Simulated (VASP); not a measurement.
# CrB2W (Amm2) in VASP: a series of runs, part 2 of 2

VASP 6.6.1.

## (3) Single point, PBEsol, collinear spin, ferromagnetic start (8.99 Å³/atom)

This run uses another cell than the first one, of 8.99 Å³/atom.

Input file INCAR:

```
SYSTEM = CrB2W
PREC = Accurate
ENCUT = 500
EDIFF = 1E-6
ISMEAR = -1
SIGMA = 0.05
LREAL = .False.
LASPH = .True.
NELM = 200
ALGO = Normal
ISIF = 2
LWAVE = .False.
LCHARG = .False.
ISPIN = 2
MAGMOM = 0 3 0 0
LORBIT = 11
LMAXMIX = 4
GGA = PS
NBANDS = 28
GGA_COMPAT = .False.
```

Input file KPOINTS:

```
regular mesh
0
Gamma
  9 9 9
  0 0 0
```

Input file POSCAR:

```
CrB2W
1.0
    2.9609266501      0.0000000000      0.0000000000
    0.0000000000      1.5082470340      4.0280194932
    0.0000000000     -1.5082470340      4.0280194932
W Cr B
1 1 2
Direct
    0.5000000000      0.8513067300      0.8513067300
    0.0000000000      0.1412049100      0.1412049100
    0.0000000000      0.4419606100      0.4419606100
    0.5000000000      0.5655267500      0.5655267500
```

Potentials or basis: VASP PAW PBE potentials, release 64 (W_sv, Cr_pv, B).

Started as:

```sh
$ cat potpaw_PBE.64/W_sv/POTCAR potpaw_PBE.64/Cr_pv/POTCAR potpaw_PBE.64/B/POTCAR > POTCAR
$ mpirun -np 1 vasp_std > vasp.out
```

OUTCAR:

```text
SYSTEM = CrB2W
   PREC = Accurate
   ENCUT = 500
   EDIFF = 1E-6
   ISMEAR = -1
   LREAL = .False.
   LASPH = .True.
   NELM = 200
   ISIF = 2
   ISPIN = 2
   LORBIT = 11
   GGA = PS

 ion  position               nearest neighbor table
   1  0.500  0.851  0.851-   3 2.24   3 2.24   3 2.24   3 2.24   4 2.29   4 2.29   4 2.30   2 2.71
                             2 2.71   2 2.71   2 2.71   2 2.77   2 2.77
   2  0.000  0.141  0.141-   4 2.20   4 2.20   4 2.20   4 2.20   3 2.20   3 2.20   3 2.42   1 2.71
                             1 2.71   1 2.71   1 2.71   1 2.77   1 2.77
   3  0.000  0.442  0.442-   4 1.78   4 1.78   2 2.20   2 2.20   1 2.24   1 2.24   1 2.24   1 2.24
                             2 2.42
   4  0.500  0.566  0.566-   3 1.78   3 1.78   2 2.20   2 2.20   2 2.20   2 2.20   1 2.29   1 2.29
                             1 2.30

  LATTYP: Found a base centered orthorhombic cell.
 ALAT       =     3.0164940680
 B/A-ratio  =     2.6706629633
 C/A-ratio  =     0.9815788075

  Lattice vectors:

 A1 = (   0.0000000000,   1.5082470340,  -4.0280194932)
 A2 = (   0.0000000000,   1.5082470340,   4.0280194932)
 A3 = (   2.9609266501,   0.0000000000,   0.0000000000)

Analysis of symmetry for initial positions (statically):
=====================================================================
 Subroutine PRICEL returns:
 Original cell was already a primitive cell.

 Routine SETGRP: Setting up the symmetry group for a
 base centered orthorhombic supercell.

 Subroutine GETGRP returns: Found  4 space group operations
 (whereof  4 operations were pure point group operations)
 out of a pool of  8 trial point group operations.

The static configuration has the point symmetry C_2v.

Analysis of symmetry for dynamics (positions and initial velocities):
=====================================================================
 Subroutine PRICEL returns:
 Original cell was already a primitive cell.

 Routine SETGRP: Setting up the symmetry group for a
 base centered orthorhombic supercell.

 Subroutine GETGRP returns: Found  4 space group operations
[... 174 lines left out ...]
 cond. band min:      11.9524534736   @ k =   0.2222   0.4444   0.3333
 fundamental gap:      0.0053944707
 Fermi energy:        11.9518149741

 spin component 1

 k-point     1 :       0.0000    0.0000    0.0000
  band No.  band energies     occupation
      1     -62.2374      1.00000
      2     -31.3737      1.00000
      3     -31.3713      1.00000
      4     -31.3123      1.00000
      5     -26.6005      1.00000
      6     -26.4428      1.00000
[... 733 lines left out ...]
     27      23.1690      0.00000
     28      23.6498      0.00000

 [... further k-points ...]

 spin component 2

 k-point     1 :       0.0000    0.0000    0.0000
  band No.  band energies     occupation
      1     -62.2374      1.00000
      2     -31.3730      1.00000
      3     -31.3708      1.00000
      4     -31.3118      1.00000
      5     -26.6005      1.00000
      6     -26.4428      1.00000
[... 733 lines left out ...]
     27      23.1692      0.00000
     28      23.6499      0.00000

 [... further k-points ...]

------------------------ aborting loop because EDIFF is reached ----------------------------------------

  FORCE on cell =-STRESS in cart. coord.  units (eV):
  Direction    XX          YY          ZZ          XY          YZ          ZX
  --------------------------------------------------------------------------------------
  -------------------------------------------------------------------------------------
  Total        2.5929810      2.5243439      2.6526419      0.0000000      0.0000000      0.0000000
  in kB      115.4750686    112.4184025    118.1319906      0.0000000      0.0000000      0.0000000
  external PRESSURE =     115.3418205 kB  Pullay stress =       0.0000000 kB

 VOLUME and BASIS-vectors are now :
 -----------------------------------------------------------------------------
  energy-cutoff  :      500.00
  volume of cell :       35.98
      direct lattice vectors                 reciprocal lattice vectors
     2.960926650  0.000000000  0.000000000     0.337732108  0.000000000  0.000000000
     0.000000000  1.508247034  4.028019493     0.000000000  0.331510680  0.124130482
     0.000000000 -1.508247034  4.028019493     0.000000000 -0.331510680  0.124130482

 POSITION                                       TOTAL-FORCE (eV/Angst)
 -----------------------------------------------------------------------------------
      1.48046      0.00000      6.85816         0.000000      0.000000     -0.208394
      0.00000      0.00000      1.13755         0.000000      0.000000      0.094306
      0.00000      0.00000      3.56045         0.000000      0.000000     -0.007288
      1.48046      0.00000      4.55591         0.000000      0.000000      0.121376
 -----------------------------------------------------------------------------------
    total drift:                                0.000000     -0.000000     -0.000178

  FREE ENERGIE OF THE ION-ELECTRON SYSTEM (eV)
  ---------------------------------------------------
  free  energy   TOTEN  =       -40.0299178906 eV

  energy  without entropy=      -40.0129655337  energy(sigma->0) =      -40.02144171

 total charge

# of ion       s       p       d       tot
------------------------------------------
    1        2.361   6.426   3.577  12.364
    2        0.334   6.434   4.401  11.169
    3        0.697   1.342   0.000   2.039
    4        0.691   1.298   0.000   1.990
--------------------------------------------------
tot          4.084  15.501   7.978  27.563

 magnetization (x)

# of ion       s       p       d       tot
------------------------------------------
    1       -0.000  -0.000  -0.000  -0.000
    2        0.000   0.000   0.000   0.000
    3       -0.000  -0.000   0.000  -0.000
    4       -0.000  -0.000   0.000  -0.000
--------------------------------------------------
tot         -0.000  -0.000   0.000   0.000
```

OSZICAR:

```text
N       E                     dE             d eps       ncg     rms          rms(c)
DAV:   1     0.320261914408E+03    0.32026E+03   -0.16649E+04 14016   0.128E+03
DAV:   2    -0.309216749938E+02   -0.35118E+03   -0.33413E+03 14364   0.410E+02
DAV:   3    -0.457019404556E+02   -0.14780E+02   -0.14373E+02 16152   0.888E+01
DAV:   4    -0.458801546503E+02   -0.17821E+00   -0.17720E+00 16292   0.944E+00
DAV:   5    -0.458829380818E+02   -0.27834E-02   -0.27695E-02 16152   0.121E+00    0.433E+01
DAV:   6    -0.482264434173E+02   -0.23435E+01   -0.29775E+01 15624   0.629E+01    0.309E+01
DAV:   7    -0.422333362013E+02    0.59931E+01   -0.26074E+01 16256   0.683E+01    0.156E+01
DAV:   8    -0.401546956558E+02    0.20786E+01   -0.30979E+00 16100   0.175E+01    0.639E+00
DAV:   9    -0.400532960263E+02    0.10140E+00   -0.18530E-01 15948   0.367E+00    0.304E+00
DAV:  10    -0.400321526090E+02    0.21143E-01   -0.26026E-02 15476   0.147E+00    0.153E+00
DAV:  11    -0.400303850086E+02    0.17676E-02   -0.36872E-03 15784   0.464E-01    0.373E-01
DAV:  12    -0.400299550744E+02    0.42993E-03   -0.90398E-04 15476   0.301E-01    0.157E-01
DAV:  13    -0.400299177765E+02    0.37298E-04   -0.68905E-05 15748   0.777E-02    0.411E-02
DAV:  14    -0.400299186851E+02   -0.90861E-06   -0.12748E-05 15740   0.335E-02    0.155E-02
DAV:  15    -0.400299178906E+02    0.79447E-06   -0.27910E-06 13480   0.133E-02
   1 F= -.40029918E+02 E0= -.40021442E+02  d E =-.169524E-01  mag=     0.0003
```

It took 5 min on 1 thread of Oxide Virtual Turin-like, shared host; peak memory 0.29 GiB.

What came out:

* Free energy: -40.0299 eV
* Pressure: 11.5 GPa
* Largest force: 0.208 eV/Å
* Band gap on the k mesh: zero (filled and empty bands overlap)
* Net moment: 0.00 μB per cell
* Valence electrons inside the program's atomic spheres: W 12.36; Cr 11.17; B 2.04, 1.99

Forces in eV/Å, atoms in the order of the input:
```
W    0.000  0.000 -0.208
Cr   0.000  0.000  0.094
B    0.000  0.000 -0.007
B    0.000  0.000  0.121
```

Caveat: the cell stands under pressure; the moments typed at the start vanished in this run; the PAW data sets were made with another functional, which shifts forces and pressure a little; spin-orbit coupling is left out, which moves the levels of the heavy elements.
